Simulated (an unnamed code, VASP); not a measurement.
## Cross-check of PbS (Galena) between VASP and the unnamed code

Wanted: the spread between two codes on one cell, functional and k mesh. The cell is taken from a series of runs on this material, whose earlier steps may have relaxed, scaled, displaced or heated it; both programs get it as it stands.

Calculated with the unnamed code; plane waves, with VASP 6.6.1 beside it; PBE.

**1. Starting point**

Symmetry: Fm-3m, No. 225, cubic system. Conventional cell: a = 6.127 Å, b = 6.127 Å, c = 6.127 Å, α = 90.00°, β = 90.00°, γ = 90.00°. Nearest to S lie 6 Pb at 3.06 Å. Nearest to Pb lie 6 S at 3.06 Å. Farther neighbours and most contacts between anions are not listed.

**2. The unnamed code: zone-centre phonons, PBE**

The unnamed code runs on its PAW soft_1 files.

Second derivatives magnify differences that forces hide, and they need a tight electronic threshold.

input.yaml reads:

```yaml
crystal:
  lattice:
    - [0.0, 3.0634965262, 3.0634965262]
    - [3.0634965262, 0.0, 3.0634965262]
    - [3.0634965262, 3.0634965262, 0.0]
  atoms:
    - { symbol: S, position: [0.5, 0.5, 0.5] }
    - { symbol: Pb, position: [0.0, 0.0, 0.0] }
kpoints:
  mp_grid: { grid: [16, 16, 16] }
hamiltonian:
  xc: pbe
  pseudopotentials: { kind: paw, paw: { folder: soft_1 } }
scf:
  occupations: { method: fixed }
output:
  eigenvalues: true
phonons:
  method: dfpt
  dielectric: true
  rigid_motions: translations
```

Launch:

```sh
dft run input.yaml --threads 4 --pin off --max-ram 10240MiB --backend cpu --events-out ev --progress --plain --runs-dir out
```

Numbers of over 12 decimals in the logs are rounded to 6 here.

The program printed:

```text
Engine: dft, x86_64-unknown-linux-gnu
Pseudopotentials: kind: paw
Pseudopotential: S, paw, valence charge 6, recommended cutoff 420 eV (normal), soft_1/S.paw
Pseudopotential: Pb, paw, valence charge 14, recommended cutoff 420 eV (normal), soft_1/Pb.paw
Functional definition: PBE
  parameter kappa = 0.804
  parameter beta = 0.066725
  exchange = pbe_x(kappa = kappa, mu = beta*pi^2/3)
  correlation = pbe_c(beta = beta)
Crystal: 2 atoms, lattice volume = 57.502 Å³
Basis set: ecut = 420 eV, 1139 PW (Γ), exchange–correlation on 60×60×60 points (8 copies of the dense FFT grid, shifted against one another)
Bands: 14, of which v1, the nominal top of the filled ones, is band 10 counted from 1 (9 counted from 0)
Symmetry: 48 space group operations
k-points: 349 of 4096 (irreducible under 8 space group operations, time reversal used)
Non-local potential: S, projectors of the file, l = 0: 2, l = 1: 2, l = 2: 1
Non-local potential: Pb, projectors of the file, l = 0: 2, l = 1: 2, l = 2: 2, l = 3: 1
PAW form: soft (Blöchl's): semilocal exchange-correlation on the pseudo side does not see the compensation charge
PAW one-centre angular grid: S, 110 points (default); XC on 64 Gauss nodes
PAW one-centre angular grid: Pb, 590 points (default); XC on 64 Gauss nodes
Initial density: superposition of atomic densities (chi_scale 0.1, normalization cell, long waves kept (reshape's long-wave potential 0.00 eV rms))
Initial wavefunctions: pseudopotential atomic-orbital guess
Functional: x = pbe(κ = 0.804, μ = 0.219515), c = pbe(β = 0.066725)
SCF iter   1: F=—  HF=-12812.308824 eV  |F-HF|=—  |Δ(HF+E_count)|=         —  Δρ=3.18e-2  dr2=1.39e0  ethr=3.10e-3  ⟨swp⟩=5.0  Hψ=24106  notcnv=0  defer=615
preconditioner: auto → none  [insulator: Δε(μ)=1.145 eV  Ē_g=15.011 eV  n_scr=14 (ndim 8)  ℏωp=21.9 eV  f_vac=0.000  ε∞_Penn≈3.1]
SCF iter   2: F=—  HF=-12812.038693 eV  |F-HF|=—  |Δ(HF+E_count)|=   2.70e-1  Δρ=1.98e-2  dr2=3.25e-1  ethr=3.10e-3  ⟨swp⟩=3.0  Hψ=11308  notcnv=0  defer=547
SCF iter   3: F=—  HF=-12811.958121 eV  |F-HF|=—  |Δ(HF+E_count)|=   8.06e-2  Δρ=6.46e-3  dr2=2.06e-2  ethr=1.63e-3  ⟨swp⟩=2.9  Hψ=9374  notcnv=0  defer=658
SCF iter   4: F=—  HF=-12811.961527 eV  |F-HF|=—  |Δ(HF+E_count)|=   3.41e-3  Δρ=7.07e-4  dr2=4.38e-4  ethr=1.03e-4  ⟨swp⟩=2.1  Hψ=6829  notcnv=0  defer=674
SCF iter   5: F=—  HF=-12811.961408 eV  |F-HF|=—  |Δ(HF+E_count)|=   1.19e-4  Δρ=2.30e-4  dr2=3.10e-5  ethr=2.19e-6  ⟨swp⟩=2.0  Hψ=9093  notcnv=0  defer=679
SCF iter   6: F=—  HF=-12811.961414 eV  |F-HF|=—  |Δ(HF+E_count)|=   5.68e-6  Δρ=9.24e-5  dr2=1.15e-5  ethr=1.55e-7  ⟨swp⟩=2.6  Hψ=8081  notcnv=0  defer=579
SCF iter   7: F=—  HF=-12811.961410 eV  |F-HF|=—  |Δ(HF+E_count)|=   3.34e-6  Δρ=2.23e-5  dr2=6.24e-7  ethr=5.73e-8  ⟨swp⟩=2.6  Hψ=6985  notcnv=0  defer=3
SCF iter   8: F=—  HF=-12811.961411 eV  |F-HF|=—  |Δ(HF+E_count)|=   4.05e-7  Δρ=2.99e-6  dr2=9.85e-9  ethr=3.12e-9  ⟨swp⟩=2.6  Hψ=7374  notcnv=0
SCF iter   9: F=-12811.961411 eV  HF=-12811.961411 eV  |F-HF|=2.91e-11  |Δ(HF+E_count)|=   1.77e-9  Δρ=2.57e-7  dr2=5.69e-11  ethr=1.00e-12  ⟨swp⟩=7.9  Hψ=37056  notcnv=0
SCF 1 converged in 9 iterations: F = -12811.961411 eV  dr2 = 5.69e-11
  greatest PAW one-centre occupation: 0.982 electrons in one spin orbital (limit 2), on the Pb atom at site 1 (counted from 0), in its partial waves of l = 2
DFPT response loops at Γ: preconditioner auto → none (the input reference at scf.mixing.eps_inf says where Resta's filter doesn't serve); β = 0.50; Broyden in place of MSR1
── the response to a field inside a basis, on 16×16×16 k-points: an SCF that follows is theirs, and a resumed run solves both again ──
Bands: 11, of which v1, the nominal top of the filled ones, is band 10 counted from 1 (9 counted from 0)
k-points: 408 of 4096 (irreducible under 12 space group operations)
Initial density: handed on by an earlier stage of this run
Initial wavefunctions: pseudopotential atomic-orbital guess (no wavefunctions were taken with the density)
Eigensolver: Dense (408 Hₖ)
SCF iter   1: F=—  HF=-12811.959590 eV  |F-HF|=—  |Δ(HF+E_count)|=         —  Δρ=1.12e-4  dr2=1.40e-6  ethr=1.00e-1
preconditioner: auto → none  [insulator: Δε(μ)=0.768 eV  Ē_g=13.265 eV  n_scr=14 (ndim 8)  ℏωp=21.9 eV  f_vac=0.003  ε∞_Penn≈3.7]
SCF iter   2: F=—  HF=-12811.959591 eV  |F-HF|=—  |Δ(HF+E_count)|=   1.23e-6  Δρ=5.29e-5  dr2=2.81e-7  ethr=7.02e-9
SCF iter   3: F=-12811.959591 eV  HF=-12811.959591 eV  |F-HF|=7.47e-9  |Δ(HF+E_count)|=   5.46e-7  Δρ=1.06e-5  dr2=2.44e-8  ethr=1.40e-9
SCF 1 converged in 3 iterations: F = -12811.959591 eV  dr2 = 2.44e-8
DFPT response loops at Γ: mixed as the last ones told, above
SCF converged after 9 iterations
Free energy (F): -12811.961411 eV
Harris-Foulkes:  -12811.961411 eV  (|F-HF|=2.91e-11)
Internal energy: -12811.961411 eV  (E = F + TS)
E sigma→0 (E₀):  -12811.961411 eV
Fermi energy:    7.015594 eV
--- Per-component energies (eV) ---
  E_band       = -76.457663
  E_kinetic    = 394.403924
  E_local      = -1258.978761  (includes V_loc(G=0)·N_el)
  E_nonlocal   = 339.250859
  E_hartree    = 471.557740
  E_xc         = -294.573185
  E_vxc        = -220.112706  (∫ρ·V_xc dr)
  E_paw        = -10998.552011  (= ΣΔE_a)
  E_vpaw       = -274.136450  (= ΣTr[D̂ρ^β])
  E_aug_tail   = -0.000010  (compensation charges beyond the density's cutoff)
  E_ewald      = -1465.069966
  E_smearing   = -0.000000  (= −TS)
  E_closure    = 0.000000  (closes the sum)
  Σ components = -12811.961411   (vs F -12811.961411, Δ=0.00e0)
--- Band table (eV; the first three rows and the last of 349) ---
  k-point 0: bands = [... 6 lower, 0.8904, 5.3853, 5.3853, 5.3853, 12.0225, 12.0225, 12.0225, 14.0337]
  k-point 1: bands = [... 6 lower, 0.8063, 5.3940, 5.3940, 5.4456, 11.6844, 11.8364, 11.8364, 14.0045]
  k-point 2: bands = [... 6 lower, 0.5726, 5.4199, 5.4199, 5.6093, 10.9713, 11.3943, 11.3943, 13.9273]
  k-point 348: bands = [... 6 lower, -0.5344, 3.3872, 3.3872, 6.2759, 9.3337, 11.7020, 11.7020, 15.1112]
--- Phonons (Γ-DFPT): 2 representative perturbations + reference, on 349 of 4096 k-points (Σ response iterations 6) ---
  k mesh reduced under 8 symmetry operations, with k and −k counted as one. Each operation leaves every solved perturbation unchanged. A smaller set is not considered because the run solves the response to a homogeneous field
  ASR residual: 1.854e-4 → 0.000e0 eV/Å²; symmetrization residual: 8.270e-6 eV/Å²
  ASR residual per site (eV/Å²): 4.46e-5 1.85e-4
  Γ frequencies (cm⁻¹): -56.34 -56.34 -56.34 0.00 0.00 0.00
  ε∞ (high-frequency dielectric tensor):
       14.531664    -0.000000     0.000000
       -0.000000    14.531664    -0.000000
        0.000000    -0.000000    14.531664
  softest optical mode at Γ: -56.34 cm⁻¹; the repairs (sum rule, projections) moved no ω² at Γ by more than (0.89 cm⁻¹)²
  Born effective charges Z* (e; rows j = field, columns β = displacement):
    site 0:
        -4.37434   -0.00000   -0.00000
         0.00000   -4.37434    0.00000
        -0.00000   -0.00000   -4.37434
    site 1:
         4.37434    0.00000    0.00000
        -0.00000    4.37434   -0.00000
         0.00000    0.00000    4.37434
  Z* charge neutrality: 4.199e-3 e pre-enforcement
  solved inside a basis spanned on kpoints, on 16×16×16 k-points, its susceptibility summed on 20×20×20: ε∞ is read to err by 5.2e-2, Z* by 1.9e-2 e (field_mesh: kpoints solves on kpoints); Z* is corrected for what the basis lacks
  optical modes at Γ without the LO–TO term, one row a degenerate level:
      ω (cm⁻¹)  modes    IR ((D/Å)²/amu)
        -56.34      3            47.7008
  optical modes at Γ + LO–TO along q̂ = [1.0000, 0.0000, 0.0000]:
      ω (cm⁻¹)  modes    IR ((D/Å)²/amu)
        -56.34      2            31.8006
        193.42      1            15.9003
  optical modes at Γ + LO–TO along q̂ = [0.0000, 1.0000, 0.0000]:
      ω (cm⁻¹)  modes    IR ((D/Å)²/amu)
        -56.34      2            31.8006
        193.42      1            15.9003
  optical modes at Γ + LO–TO along q̂ = [0.0000, 0.0000, 1.0000]:
      ω (cm⁻¹)  modes    IR ((D/Å)²/amu)
        -56.34      2            31.8006
        193.42      1            15.9003
```

Elapsed: 46 s, on 4 threads of Intel Xeon Platinum 8488C (Sapphire Rapids), shared host; peak memory 1.5 GiB.

In the SCF lines HF is the Harris–Foulkes energy and dr2 the Hartree energy of the density residual, in eV; the loop may stop once dr2 is under the threshold and the program's other checks hold. Hψ counts applications of the Hamiltonian.

[end of part 1 of 2]

[Lines on the potential files, build, host, timing and source positions are cut from VASP's logs without a mark.]

[Logs are printed without paths, hosts, clocks, repeated set-up lines and the standing remarks that a program may print on its own settings, such as how far it seeks lower states.]

[Hosts, paths, dates, database ids (printed as entryN), source tags and the programs' standing remarks are cut or masked in the printed files.]

[VASP runs that did not converge can be left out without a line of their own.]
